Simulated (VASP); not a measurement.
# SbPd3 (Pm-3m) in VASP: single point with PBEsol

Aim: the single point of SbPd3 with PBEsol.

All numbers are computed with VASP 6.6.1; they aren't measurements. Logs are shortened: lines on timing, memory, paths and dates and some standing lists are left out, and cuts for length are marked.

### 1 The cell of the first run

The structure is cubic, space group Pm-3m (No. 221). The conventional cell has a = 4.027 Å, b = 4.027 Å, c = 4.027 Å, α = 90.00°, β = 90.00°, γ = 90.00°. Within 3.8 Å of Sb (site symmetry m-3m) lie 12 Pd at 2.85 Å. Within 3.8 Å of Pd (site symmetry 4/mmm) lie 4 Sb at 2.85 Å and 8 Pd at 2.85 Å.

### 2 Single point, PBEsol

INCAR

```
SYSTEM = SbPd3
  PREC = Accurate
  ENCUT = 500
  EDIFF = 1E-6
  ISMEAR = -1
  SIGMA = 0.1
  LREAL = .False.
  LASPH = .True.
  NELM = 120
  ALGO = Normal
  ISIF = 2
  LWAVE = .False.
  LCHARG = .False.
  GGA = PS
  NBANDS = 26
  GGA_COMPAT = .False.
```

KPOINTS

```
regular mesh
0
Gamma
  6 6 6
  0 0 0
```

POSCAR

```
SbPd3
1.0
    4.0265120000      0.0000000000      0.0000000000
    0.0000000000      4.0265120000      0.0000000000
    0.0000000000      0.0000000000      4.0265120000
Sb Pd
1 3
Direct
    0.0000000000      0.0000000000      0.0000000000
    0.0000000000      0.5000000000      0.5000000000
    0.5000000000      0.0000000000      0.5000000000
    0.5000000000      0.5000000000      0.0000000000
```

Potentials or basis: VASP PAW PBE potentials, release 64 (Sb, Pd).

Started as:

```bash
cat potpaw_PBE.64/Sb/POTCAR potpaw_PBE.64/Pd/POTCAR > POTCAR
mpirun -np 1 vasp_std > vasp.out
```

OUTCAR:

```text
SYSTEM = SbPd3
   PREC = Accurate
   ENCUT = 500
   EDIFF = 1E-6
   ISMEAR = -1
   LREAL = .False.
   LASPH = .True.
   NELM = 120
   ISIF = 2
   GGA = PS

 ion  position               nearest neighbor table
   1  0.000  0.000  0.000-   2 2.85   3 2.85   4 2.85   2 2.85   3 2.85   2 2.85   4 2.85   2 2.85
                             3 2.85   4 2.85   3 2.85   4 2.85
   2  0.000  0.500  0.500-   1 2.85   3 2.85   4 2.85   1 2.85   4 2.85   1 2.85   3 2.85   1 2.85
                             3 2.85   4 2.85   4 2.85   3 2.85
   3  0.500  0.000  0.500-   1 2.85   2 2.85   4 2.85   1 2.85   4 2.85   2 2.85   4 2.85   4 2.85
                             1 2.85   2 2.85   1 2.85   2 2.85
   4  0.500  0.500  0.000-   1 2.85   2 2.85   3 2.85   2 2.85   3 2.85   1 2.85   3 2.85   3 2.85
                             1 2.85   2 2.85   2 2.85   1 2.85

  LATTYP: Found a simple cubic cell.
 ALAT       =     4.0265120000

  Lattice vectors:

 A1 = (   4.0265120000,   0.0000000000,   0.0000000000)
 A2 = (   0.0000000000,   4.0265120000,   0.0000000000)
 A3 = (   0.0000000000,   0.0000000000,   4.0265120000)

Analysis of symmetry for initial positions (statically):
=====================================================================
 Subroutine PRICEL returns:
 Original cell was already a primitive cell.

 Routine SETGRP: Setting up the symmetry group for a
 simple cubic supercell.

 Subroutine GETGRP returns: Found 48 space group operations
 (whereof 48 operations were pure point group operations)
 out of a pool of 48 trial point group operations.

The static configuration has the point symmetry O_h .

Analysis of symmetry for dynamics (positions and initial velocities):
=====================================================================
 Subroutine PRICEL returns:
 Original cell was already a primitive cell.

 Routine SETGRP: Setting up the symmetry group for a
 simple cubic supercell.

 Subroutine GETGRP returns: Found 48 space group operations
 (whereof 48 operations were pure point group operations)
 out of a pool of 48 trial point group operations.

The dynamic configuration has the point symmetry O_h .

 Subroutine INISYM returns: Found 48 space group operations
 (whereof 48 operations are pure point group operations),
 and found     1 'primitive' translations

----------------------------------------------------------------------------------------

                                     Primitive cell

  volume of cell :      65.2810

  direct lattice vectors                    reciprocal lattice vectors
     4.026512000  0.000000000  0.000000000     0.248353910  0.000000000  0.000000000
     0.000000000  4.026512000  0.000000000     0.000000000  0.248353910  0.000000000
     0.000000000  0.000000000  4.026512000     0.000000000  0.000000000  0.248353910

  length of vectors
     4.026512000  4.026512000  4.026512000     0.248353910  0.248353910  0.248353910

  position of ions in fractional coordinates (direct lattice)
     0.000000000  0.000000000  0.000000000
     0.000000000  0.500000000  0.500000000
     0.500000000  0.000000000  0.500000000
     0.500000000  0.500000000  0.000000000

  ion indices of the primitive-cell ions
   primitive index   ion index
                 1           1
                 2           2
                 3           3
                 4           4

----------------------------------------------------------------------------------------

 KPOINTS: regular mesh

Automatic generation of k-mesh.
 Grid dimensions read from file:
 generate k-points for:    6    6    6

 Generating k-lattice:

  Cartesian coordinates                     Fractional coordinates (reciprocal lattice)
     0.041392318  0.000000000  0.000000000     0.166666667  0.000000000  0.000000000
     0.000000000  0.041392318  0.000000000     0.000000000  0.166666667  0.000000000
     0.000000000  0.000000000  0.041392318     0.000000000  0.000000000  0.166666667

  Length of vectors
     0.041392318  0.041392318  0.041392318

  Shift w.r.t. Gamma in fractional coordinates (k-lattice)
     0.000000000  0.000000000  0.000000000

 Subroutine IBZKPT returns following result:
 ===========================================

 Found     20 irreducible k-points:

 Following reciprocal coordinates:
            Coordinates               Weight
  0.000000  0.000000  0.000000      1.000000
  0.166667  0.000000  0.000000      6.000000
  0.333333  0.000000  0.000000      6.000000
  0.500000  0.000000  0.000000      3.000000
  0.166667  0.166667  0.000000     12.000000
  0.333333  0.166667  0.000000     24.000000
[... 12 lines left out ...]
  0.500000  0.500000  0.333333      6.000000
  0.500000  0.500000  0.500000      1.000000
   k-points           NKPTS =     20   k-points in BZ     NKDIM =     20   number of bands    NBANDS=     26
   number of dos      NEDOS =    301   number of ions     NIONS =      4
   total plane-waves  NPLWV =  27000
   dimension x,y,z NGX =    30 NGY =   30 NGZ =   30
   dimension x,y,z NGXF=    60 NGYF=   60 NGZF=   60
   ions per type =               1   3
   NGX,Y,Z   is equivalent  to a cutoff of  12.39, 12.39, 12.39 a.u.
   NGXF,Y,Z  is equivalent  to a cutoff of  24.77, 24.77, 24.77 a.u.
 SYSTEM =  SbPd3
   PREC   = accura    normal or accurate (medium, high low for compatibility)
   ISTART =      0    job   : 0-new  1-cont  2-samecut
   ICHARG =      2    charge: 1-file 2-atom 10-const
   ISPIN  =      1    spin polarized calculation?
   LNONCOLLINEAR =      F non collinear calculations
   LSORBIT =      F    spin-orbit coupling
   LASPH  =      T    aspherical Exc in radial PAW
   ENCUT  =  500.0 eV  36.75 Ry    6.06 a.u.   7.34  7.34  7.34*2*pi/ulx,y,z
   NELM   =    120;   NELMIN=  2; NELMDL= -5     # of ELM steps
   EDIFF  = 0.1E-05   stopping-criterion for ELM
   LREAL  =      F    real-space projection
   EDIFFG = 0.1E-04   stopping-criterion for IOM
   NSW    =      0    number of steps for IOM
   IBRION =     -1    ionic relax: 0-MD 1-quasi-New 2-CG
   NFREE  =      0    steps in history (QN), initial steepest desc. (CG)
   ISIF   =      2    stress and relaxation
   ISYM   =      2    0-nonsym 1-usesym 2-fastsym
   POTIM  = 0.5000    time-step for ionic-motion
   TEBEG  =    0.0;   TEEND  =   0.0 temperature during run
   PSTRESS=    0.0 pullay stress
   NELECT =      35.0000    total number of electrons
   NUPDOWN=      -1.0000    fix difference up-down
   EMIN   =  10.00;   EMAX   =-10.00  energy-range for DOS
   EFERMI =   0.00;   METHOD = LEGACY
   ISMEAR =    -1;   SIGMA  =   0.10  broadening in eV -4-tet -1-fermi 0-gaus
   EFERMI_NEDOS =   21; number of points for ismear=-14 and -15
   IALGO  =     38    algorithm
   IMIX   =      4    mixing-type and parameters
     AMIX     =   0.40;   BMIX     =  1.00
     AMIX_MAG =   1.60;   BMIX_MAG =  1.00
  volume/ion in A,a.u.               =      16.32       110.13
  Fermi-wavevector in a.u.,A,eV,Ry     =   1.329950  2.513240 24.065521  1.768766
  Thomas-Fermi vector in A             =   2.459073
   LORBIT       =      0    0 simple, 1 ext, 2 COOP (PROOUT), +10 PAW based schemes
   GGA     = PS    functional components
   LHFCALC =     F    Hartree Fock is set to
   AEXX    =    0.0000 exact exchange contribution
   IVDW    =     0    specifies the selected vdW correction
   LEPSILON=     F    determine dielectric tensor
   LRPA    =     F    only Hartree local field effects (RPA)
 non-spin polarized calculation
  energy-cutoff  :      500.00
  volume of cell :       65.28
 maximum number of plane-waves:      1675
 NGX is ok and might be reduce to    30
   NGX = 15   NGY = 15   NGZ = 15

 number of electron      34.9999973 magnetization

 Free energy of the ion-electron system (eV)
  ---------------------------------------------------
  ext. energy  EPLUGINS =         0.00000000
  ---------------------------------------------------
  free energy    TOTEN  =       -24.03256729 eV

  energy without entropy =      -23.94360723  energy(sigma->0) =      -23.98808726

 E-fermi :  10.7337     XC(G=0): -12.7422

 val. band max:       10.7286519232   @ k =   0.3333   0.3333   0.1667
 cond. band min:      10.8224508070   @ k =   0.1667   0.1667   0.1667
 fundamental gap:      0.0937988838
 Fermi energy:        10.7336603047

 k-point     1 :       0.0000    0.0000    0.0000
  band No.  band energies     occupation
      1      -1.3633      2.00000
      2       5.1171      2.00000
      3       5.8622      2.00000
      4       5.8622      2.00000
      5       6.0206      2.00000
      6       6.0206      2.00000
[... 18 lines left out ...]
     25      18.4015      0.00000
     26      21.0418      0.00000

 k-point     2 :       0.1667    0.0000    0.0000
  band No.  band energies     occupation
      1      -1.1412      2.00000
      2       5.2253      2.00000
      3       5.5407      2.00000
      4       6.0002      2.00000
      5       6.0002      2.00000
      6       6.0764      2.00000
[... 18 lines left out ...]
     25      19.0529      0.00000
     26      20.1568      0.00000

 k-point     3 :       0.3333    0.0000    0.0000
  band No.  band energies     occupation
      1      -0.5810      2.00000
      2       4.2184      2.00000
      3       5.8308      2.00000
      4       5.8752      2.00000
      5       5.8752      2.00000
      6       6.2753      2.00000
[... 18 lines left out ...]
     25      19.0022      0.00000
     26      20.8356      0.00000

 k-point     4 :       0.5000    0.0000    0.0000
  band No.  band energies     occupation
      1      -0.1919      2.00000
      2       3.4989      2.00000
      3       5.7813      2.00000
      4       5.7813      2.00000
      5       6.1400      2.00000
      6       6.3895      2.00000
[... 18 lines left out ...]
     25      18.5898      0.00000
     26      22.9315      0.00000
[... 380 lines left out ...]
      1       0.2652      2.00000
      2       5.0221      2.00000
      3       5.1114      2.00000
      4       6.2997      2.00000
      5       6.3371      2.00000
      6       6.5452      2.00000
[... 18 lines left out ...]
     25      20.6123      0.00000
     26      22.6643      0.00000

 k-point    19 :       0.5000    0.5000    0.3333
  band No.  band energies     occupation
      1       0.2685      2.00000
      2       5.4275      2.00000
      3       5.4275      2.00000
      4       5.9777      2.00000
      5       6.2617      2.00000
      6       6.7017      2.00000
[... 18 lines left out ...]
     25      22.8849      0.00000
     26      22.8849      0.00000

 k-point    20 :       0.5000    0.5000    0.5000
  band No.  band energies     occupation
      1       0.2205      2.00000
      2       5.8139      2.00000
      3       5.8139      2.00000
      4       5.8139      2.00000
      5       6.7567      2.00000
      6       6.7567      2.00000
[... 18 lines left out ...]
     25      22.7671      0.00000
     26      22.7671      0.00000

------------------------ aborting loop because EDIFF is reached ----------------------------------------

  FORCE on cell =-STRESS in cart. coord.  units (eV):
  Direction    XX          YY          ZZ          XY          YZ          ZX
  --------------------------------------------------------------------------------------
  -------------------------------------------------------------------------------------
  Total       -1.7573694     -1.7573694     -1.7573694     -0.0000000     -0.0000000     -0.0000000
  in kB      -43.1307131    -43.1307131    -43.1307131     -0.0000000     -0.0000000     -0.0000000
  external PRESSURE =     -43.1307131 kB  Pullay stress =       0.0000000 kB

 VOLUME and BASIS-vectors are now :
 -----------------------------------------------------------------------------
  energy-cutoff  :      500.00
  volume of cell :       65.28
      direct lattice vectors                 reciprocal lattice vectors
     4.026512000  0.000000000  0.000000000     0.248353910  0.000000000  0.000000000
     0.000000000  4.026512000  0.000000000     0.000000000  0.248353910  0.000000000
     0.000000000  0.000000000  4.026512000     0.000000000  0.000000000  0.248353910

 POSITION                                       TOTAL-FORCE (eV/Angst)
 -----------------------------------------------------------------------------------
      0.00000      0.00000      0.00000         0.000000      0.000000      0.000000
      0.00000      2.01326      2.01326         0.000000      0.000000      0.000000
      2.01326      0.00000      2.01326         0.000000      0.000000      0.000000
      2.01326      2.01326      0.00000         0.000000      0.000000      0.000000
 -----------------------------------------------------------------------------------
    total drift:                                0.000000      0.000000     -0.000000

  FREE ENERGIE OF THE ION-ELECTRON SYSTEM (eV)
  ---------------------------------------------------
  free  energy   TOTEN  =       -24.0325672948 eV

  energy  without entropy=      -23.9436072331  energy(sigma->0) =      -23.98808726
```

It took 18 s on 1 thread of Intel Xeon (Emerald Rapids), shared host; peak memory 0.18 GiB.

Results:

```
Free energy            : -24.0326 eV
Pressure               : -4.3 GPa
Band gap on the k mesh : zero (an odd number of electrons rules out a gap without spin polarisation)
```

Caveat: the cell stands under tension; the PAW data sets were made with another functional, which shifts forces and pressure a little; spin-orbit coupling is left out, which moves the levels of the heavy elements.

The gap in the log of VASP goes by the Fermi energy; the results here count the filled bands.